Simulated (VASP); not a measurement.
# LaAsRuO (P4/nmm) in VASP: single point with LDA

Aim: the single point of LaAsRuO with LDA.

Program: VASP 6.6.1. These are calculated values, not measurements. Logs are shortened: lines on timing, memory, paths and dates and some standing lists are left out, and cuts for length are marked.

**1. The cell of the first run**

Symmetry: P4/nmm, No. 129, tetragonal system. The conventional cell has a = 4.090 Å, b = 4.090 Å, c = 8.652 Å, α = 90.00°, β = 90.00°, γ = 90.00°. Within 3.6 Å of La (site symmetry 4mm) lie 4 Ru at 2.73 Å and 5 As at 3.09 to 3.49 Å and 4 O at 3.24 Å. Within 2.8 Å of As (site symmetry 4mm) lie 4 O at 2.12 Å. Within 3.6 Å of Ru (site symmetry -4m2) lie 4 La at 2.73 Å and 4 Ru at 2.89 Å. O (site symmetry -4m2) has 4 As at 2.12 Å and 4 O at 2.89 Å within 2.9 Å.

**2. Single point, LDA**

Input file INCAR:

```
SYSTEM = LaAsRuO
ALGO = Normal
EDIFF = 1E-6
ENCUT = 520
GGA = CA
ISIF = 2
ISMEAR = 0
LASPH = .TRUE.
LCHARG = .FALSE.
LREAL = .FALSE.
LWAVE = .FALSE.
NBANDS = 46
NELM = 80
PREC = Accurate
SIGMA = 0.1
```

Input file KPOINTS:

```
k-points
0
G
  8 8 4
  0 0 0
```

Input file POSCAR:

```
LaAsRuO
1.0
    4.0902919897      0.0000000000      0.0000000000
    0.0000000000      4.0902919897      0.0000000000
    0.0000000000      0.0000000000      8.6518643261
La As Ru O
2 2 2 2
Direct
    0.0000000000      0.5000000000      0.7911468887
    0.5000000000      0.0000000000      0.2088531113
    0.0000000000      0.5000000000      0.4340674970
    0.5000000000      0.0000000000      0.5659325030
    0.0000000000      0.0000000000      0.0000000000
    0.5000000000      0.5000000000      0.0000000000
    0.0000000000      0.0000000000      0.5000000000
    0.5000000000      0.5000000000      0.5000000000
```

Potentials or basis: VASP PAW LDA potentials, release 64 (La, As, Ru_pv, O).

The run is started by

```console
cat potpaw_LDA.64/La/POTCAR potpaw_LDA.64/As/POTCAR potpaw_LDA.64/Ru_pv/POTCAR potpaw_LDA.64/O/POTCAR > POTCAR
mpirun -np 1 vasp_std > vasp.out
```

OUTCAR:

```text
SYSTEM = LaAsRuO
   EDIFF = 1E-6
   ENCUT = 520
   GGA = CA
   ISIF = 2
   ISMEAR = 0
   LASPH = .TRUE.
   LREAL = .FALSE.
   NELM = 80
   PREC = Accurate

 ion  position               nearest neighbor table
   1  0.000  0.500  0.791-   5 2.73   6 2.73   5 2.73   6 2.73   3 3.09
   2  0.500  0.000  0.209-   5 2.73   6 2.73   6 2.73   5 2.73   4 3.09
   3  0.000  0.500  0.434-   7 2.12   8 2.12   7 2.12   8 2.12   1 3.09
   4  0.500  0.000  0.566-   7 2.12   8 2.12   8 2.12   7 2.12   2 3.09
   5  0.000  0.000  0.000-   1 2.73   2 2.73   1 2.73   2 2.73   6 2.89   6 2.89   6 2.89   6 2.89

   6  0.500  0.500  0.000-   1 2.73   2 2.73   2 2.73   1 2.73   5 2.89   5 2.89   5 2.89   5 2.89

   7  0.000  0.000  0.500-   3 2.12   4 2.12   3 2.12   4 2.12
   8  0.500  0.500  0.500-   3 2.12   4 2.12   4 2.12   3 2.12

  LATTYP: Found a simple tetragonal cell.
 ALAT       =     4.0902919897
 C/A-ratio  =     2.1152192430

  Lattice vectors:

 A1 = (   4.0902919897,   0.0000000000,   0.0000000000)
 A2 = (   0.0000000000,   4.0902919897,   0.0000000000)
 A3 = (   0.0000000000,   0.0000000000,   8.6518643261)

Analysis of symmetry for initial positions (statically):
=====================================================================
 Subroutine PRICEL returns:
 Original cell was already a primitive cell.

 Routine SETGRP: Setting up the symmetry group for a
 simple tetragonal supercell.

 Subroutine GETGRP returns: Found 16 space group operations
 (whereof  8 operations were pure point group operations)
 out of a pool of 16 trial point group operations.

The static configuration has the point symmetry D_2d.
 The point group associated with its full space group is D_4h.

Analysis of symmetry for dynamics (positions and initial velocities):
=====================================================================
 Subroutine PRICEL returns:
 Original cell was already a primitive cell.

 Routine SETGRP: Setting up the symmetry group for a
 simple tetragonal supercell.

 Subroutine GETGRP returns: Found 16 space group operations
 (whereof  8 operations were pure point group operations)
 out of a pool of 16 trial point group operations.

The dynamic configuration has the point symmetry D_2d.
 The point group associated with its full space group is D_4h.

 Subroutine INISYM returns: Found 16 space group operations
 (whereof  8 operations are pure point group operations),
 and found     1 'primitive' translations

----------------------------------------------------------------------------------------

                                     Primitive cell

  volume of cell :     144.7499

  direct lattice vectors                    reciprocal lattice vectors
     4.090291990  0.000000000  0.000000000     0.244481324  0.000000000  0.000000000
     0.000000000  4.090291990  0.000000000     0.000000000  0.244481324  0.000000000
     0.000000000  0.000000000  8.651864326     0.000000000  0.000000000  0.115582025

  length of vectors
     4.090291990  4.090291990  8.651864326     0.244481324  0.244481324  0.115582025

  position of ions in fractional coordinates (direct lattice)
     0.000000000  0.500000000  0.791146889
     0.500000000  0.000000000  0.208853111
     0.000000000  0.500000000  0.434067497
     0.500000000  0.000000000  0.565932503
     0.000000000  0.000000000  0.000000000
     0.500000000  0.500000000  0.000000000
     0.000000000  0.000000000  0.500000000
     0.500000000  0.500000000  0.500000000

  ion indices of the primitive-cell ions
   primitive index   ion index
                 1           1
                 2           2
                 3           3
                 4           4
                 5           5
                 6           6
                 7           7
                 8           8

----------------------------------------------------------------------------------------

 KPOINTS: k-points

Automatic generation of k-mesh.
 Grid dimensions read from file:
 generate k-points for:    8    8    4

 Generating k-lattice:

  Cartesian coordinates                     Fractional coordinates (reciprocal lattice)
     0.030560165  0.000000000  0.000000000     0.125000000  0.000000000  0.000000000
     0.000000000  0.030560165  0.000000000     0.000000000  0.125000000  0.000000000
     0.000000000  0.000000000  0.028895506     0.000000000  0.000000000  0.250000000

  Length of vectors
     0.030560165  0.030560165  0.028895506

  Shift w.r.t. Gamma in fractional coordinates (k-lattice)
     0.000000000  0.000000000  0.000000000

 Subroutine IBZKPT returns following result:
 ===========================================

 Found     45 irreducible k-points:

 Following reciprocal coordinates:
            Coordinates               Weight
  0.000000  0.000000  0.000000      1.000000
  0.125000  0.000000  0.000000      4.000000
  0.250000  0.000000  0.000000      4.000000
  0.375000  0.000000  0.000000      4.000000
  0.500000  0.000000  0.000000      2.000000
  0.125000  0.125000  0.000000      4.000000
[... 16 lines left out ...]
  0.375000  0.125000  0.250000     16.000000
  0.500000  0.125000  0.250000      8.000000
 [... further k-points ...]
   k-points           NKPTS =     45   k-points in BZ     NKDIM =     45   number of bands    NBANDS=     46
   number of dos      NEDOS =    301   number of ions     NIONS =      8
   total plane-waves  NPLWV =  57600
   dimension x,y,z NGX =    30 NGY =   30 NGZ =   64
   dimension x,y,z NGXF=    60 NGYF=   60 NGZF=  128
   ions per type =               2   2   2   2
   NGX,Y,Z   is equivalent  to a cutoff of  12.19, 12.19, 12.30 a.u.
   NGXF,Y,Z  is equivalent  to a cutoff of  24.39, 24.39, 24.60 a.u.
 SYSTEM =  LaAsRuO
   PREC   = accura    normal or accurate (medium, high low for compatibility)
   ISTART =      0    job   : 0-new  1-cont  2-samecut
   ICHARG =      2    charge: 1-file 2-atom 10-const
   ISPIN  =      1    spin polarized calculation?
   LNONCOLLINEAR =      F non collinear calculations
   LSORBIT =      F    spin-orbit coupling
   LASPH  =      T    aspherical Exc in radial PAW
   ENCUT  =  520.0 eV  38.22 Ry    6.18 a.u.   7.61  7.61 16.09*2*pi/ulx,y,z
   NELM   =     80;   NELMIN=  2; NELMDL= -5     # of ELM steps
   EDIFF  = 0.1E-05   stopping-criterion for ELM
   LREAL  =      F    real-space projection
   EDIFFG = 0.1E-04   stopping-criterion for IOM
   NSW    =      0    number of steps for IOM
   IBRION =     -1    ionic relax: 0-MD 1-quasi-New 2-CG
   NFREE  =      0    steps in history (QN), initial steepest desc. (CG)
   ISIF   =      2    stress and relaxation
   ISYM   =      2    0-nonsym 1-usesym 2-fastsym
   POTIM  = 0.5000    time-step for ionic-motion
   TEBEG  =    0.0;   TEEND  =   0.0 temperature during run
   PSTRESS=    0.0 pullay stress
   NELECT =      72.0000    total number of electrons
   NUPDOWN=      -1.0000    fix difference up-down
   EMIN   =  10.00;   EMAX   =-10.00  energy-range for DOS
   EFERMI =   0.00;   METHOD = LEGACY
   ISMEAR =     0;   SIGMA  =   0.10  broadening in eV -4-tet -1-fermi 0-gaus
   EFERMI_NEDOS =   21; number of points for ismear=-14 and -15
   IALGO  =     38    algorithm
   IMIX   =      4    mixing-type and parameters
     AMIX     =   0.40;   BMIX     =  1.00
     AMIX_MAG =   1.60;   BMIX_MAG =  1.00
  volume/ion in A,a.u.               =      18.09       122.10
  Fermi-wavevector in a.u.,A,eV,Ry     =   1.297118  2.451198 22.892015  1.682516
  Thomas-Fermi vector in A             =   2.428531
   LORBIT       =      0    0 simple, 1 ext, 2 COOP (PROOUT), +10 PAW based schemes
   GGA     = CA    functional components
   LHFCALC =     F    Hartree Fock is set to
   AEXX    =    0.0000 exact exchange contribution
   IVDW    =     0    specifies the selected vdW correction
   LEPSILON=     F    determine dielectric tensor
   LRPA    =     F    only Hartree local field effects (RPA)
 non-spin polarized calculation
 Gauss-broadening in eV      SIGMA  =   0.10
  energy-cutoff  :      520.00
  volume of cell :      144.75
 maximum number of plane-waves:      3920
   NGX = 15   NGY = 15   NGZ = 33

 number of electron      72.0000007 magnetization

 Free energy of the ion-electron system (eV)
  ---------------------------------------------------
  ext. energy  EPLUGINS =         0.00000000
  ---------------------------------------------------
  free energy    TOTEN  =       -56.21708648 eV

  energy without entropy =      -56.19214878  energy(sigma->0) =      -56.20461763

 E-fermi :   8.2743     XC(G=0): -11.3163

 val. band max:        8.2202034077   @ k =   0.3750   0.0000   0.5000
 cond. band min:       8.2785089874   @ k =   0.1250   0.0000   0.2500
 fundamental gap:      0.0583055797
 Fermi energy:         8.2743484364

 k-point     1 :       0.0000    0.0000    0.0000
  band No.  band energies     occupation
      1     -33.2882      2.00000
      2     -33.2882      2.00000
      3     -33.0697      2.00000
      4     -33.0290      2.00000
      5     -33.0290      2.00000
      6     -32.9887      2.00000
[... 38 lines left out ...]
     45      11.4069      0.00000
     46      11.4324      0.00000

 k-point     2 :       0.1250    0.0000    0.0000
  band No.  band energies     occupation
      1     -33.2800      2.00000
      2     -33.2785      2.00000
      3     -33.0660      2.00000
      4     -33.0406      2.00000
      5     -33.0390      2.00000
      6     -32.9913      2.00000
[... 38 lines left out ...]
     45      11.4086      0.00000
     46      11.4421      0.00000

 k-point     3 :       0.2500    0.0000    0.0000
  band No.  band energies     occupation
      1     -33.2560      2.00000
      2     -33.2507      2.00000
      3     -33.0728      2.00000
      4     -33.0674      2.00000
      5     -33.0560      2.00000
      6     -32.9988      2.00000
[... 38 lines left out ...]
     45      11.4034      0.00000
     46      11.4547      0.00000

 k-point     4 :       0.3750    0.0000    0.0000
  band No.  band energies     occupation
      1     -33.2181      2.00000
      2     -33.2090      2.00000
      3     -33.1190      2.00000
      4     -33.1098      2.00000
      5     -33.0416      2.00000
      6     -33.0107      2.00000
[... 920 lines left out ...]
     45      11.3372      0.00000
     46      11.4398      0.00000

 k-point    23 :       0.3750    0.1250    0.2500
  band No.  band energies     occupation
      1     -33.2685      2.00000
      2     -33.1775      2.00000
      3     -33.1520      2.00000
      4     -33.0598      2.00000
      5     -33.0400      2.00000
      6     -33.0114      2.00000
[... 38 lines left out ...]
     45      11.3535      0.00000
     46      11.4057      0.00000

 k-point    24 :       0.5000    0.1250    0.2500
  band No.  band energies     occupation
      1     -33.2287      2.00000
      2     -33.2287      2.00000
      3     -33.1019      2.00000
      4     -33.1019      2.00000
      5     -33.0252      2.00000
      6     -33.0252      2.00000
[... 38 lines left out ...]
     45      11.3660      0.00000
     46      11.4045      0.00000

 [... further k-points ...]

------------------------ aborting loop because EDIFF is reached ----------------------------------------

  FORCE on cell =-STRESS in cart. coord.  units (eV):
  Direction    XX          YY          ZZ          XY          YZ          ZX
  --------------------------------------------------------------------------------------
  -------------------------------------------------------------------------------------
  Total        0.2580558      0.2580558     -0.0135884      0.0000000     -0.0000000      0.0000000
  in kB        2.8563141      2.8563141     -0.1504041      0.0000000     -0.0000000      0.0000000
  external PRESSURE =       1.8540747 kB  Pullay stress =       0.0000000 kB

 VOLUME and BASIS-vectors are now :
 -----------------------------------------------------------------------------
  energy-cutoff  :      520.00
  volume of cell :      144.75
      direct lattice vectors                 reciprocal lattice vectors
     4.090291990  0.000000000  0.000000000     0.244481324  0.000000000  0.000000000
     0.000000000  4.090291990  0.000000000     0.000000000  0.244481324  0.000000000
     0.000000000  0.000000000  8.651864326     0.000000000  0.000000000  0.115582025

 POSITION                                       TOTAL-FORCE (eV/Angst)
 -----------------------------------------------------------------------------------
      0.00000      2.04515      6.84490         0.000000      0.000000     -0.003511
      2.04515      0.00000      1.80697        -0.000000     -0.000000      0.003511
      0.00000      2.04515      3.75549         0.000000     -0.000000     -0.031847
      2.04515      0.00000      4.89637         0.000000      0.000000      0.031847
      0.00000      0.00000      0.00000         0.000000     -0.000000      0.000000
      2.04515      2.04515      0.00000        -0.000000      0.000000      0.000000
      0.00000      0.00000      4.32593         0.000000      0.000000      0.000000
      2.04515      2.04515      4.32593         0.000000     -0.000000      0.000000
 -----------------------------------------------------------------------------------
    total drift:                                0.000000      0.000000      0.000000

  FREE ENERGIE OF THE ION-ELECTRON SYSTEM (eV)
  ---------------------------------------------------
  free  energy   TOTEN  =       -56.2170864754 eV

  energy  without entropy=      -56.1921487794  energy(sigma->0) =      -56.20461763
```

It took 3.2 min on 1 thread of Intel Xeon 6975P-C (Granite Rapids), shared host; peak memory 0.41 GiB.

Results:

```
Free energy            : -56.2171 eV
Pressure               : 0.2 GPa
Largest force          : 0.032 eV/Å
Band gap on the k mesh : zero (bands 36 and 37 overlap by 0.91 eV)
```

Forces in eV/Å, atoms in the order of the input:
```
La   0.000  0.000 -0.004
La   0.000  0.000  0.004
As   0.000  0.000 -0.032
As   0.000  0.000  0.032
Ru   0.000  0.000  0.000
Ru   0.000  0.000  0.000
O    0.000  0.000  0.000
O    0.000  0.000  0.000
```

Levels at points of the mesh, in eV from the Fermi level:
```
           k point  band 33  band 34  band 35  band 36  band 37  band 38  band 39  band 40
(0.00, 0.00, 0.00)    -0.43    -0.43    -0.40     0.34     1.51     1.88     1.88     2.05
(0.50, 0.00, 0.00)    -0.99    -0.99    -0.54    -0.54     0.03     0.03     1.22     1.22
(0.50, 0.50, 0.00)    -0.42    -0.42    -0.16    -0.16     0.73     0.73     1.50     1.50
(0.00, 0.00, 0.50)    -0.55    -0.55     0.22     0.62     1.20     1.84     1.84     2.01
(0.50, 0.00, 0.50)    -1.08    -1.08    -0.41    -0.41     0.07     0.07     1.69     1.69
(0.50, 0.50, 0.50)    -0.42    -0.42    -0.19    -0.19     0.46     0.46     2.49     2.49
```

Caveat: spin-orbit coupling is left out, which moves the levels of the heavy elements.

The gap in the log of VASP goes by the Fermi energy; the results here count the filled bands.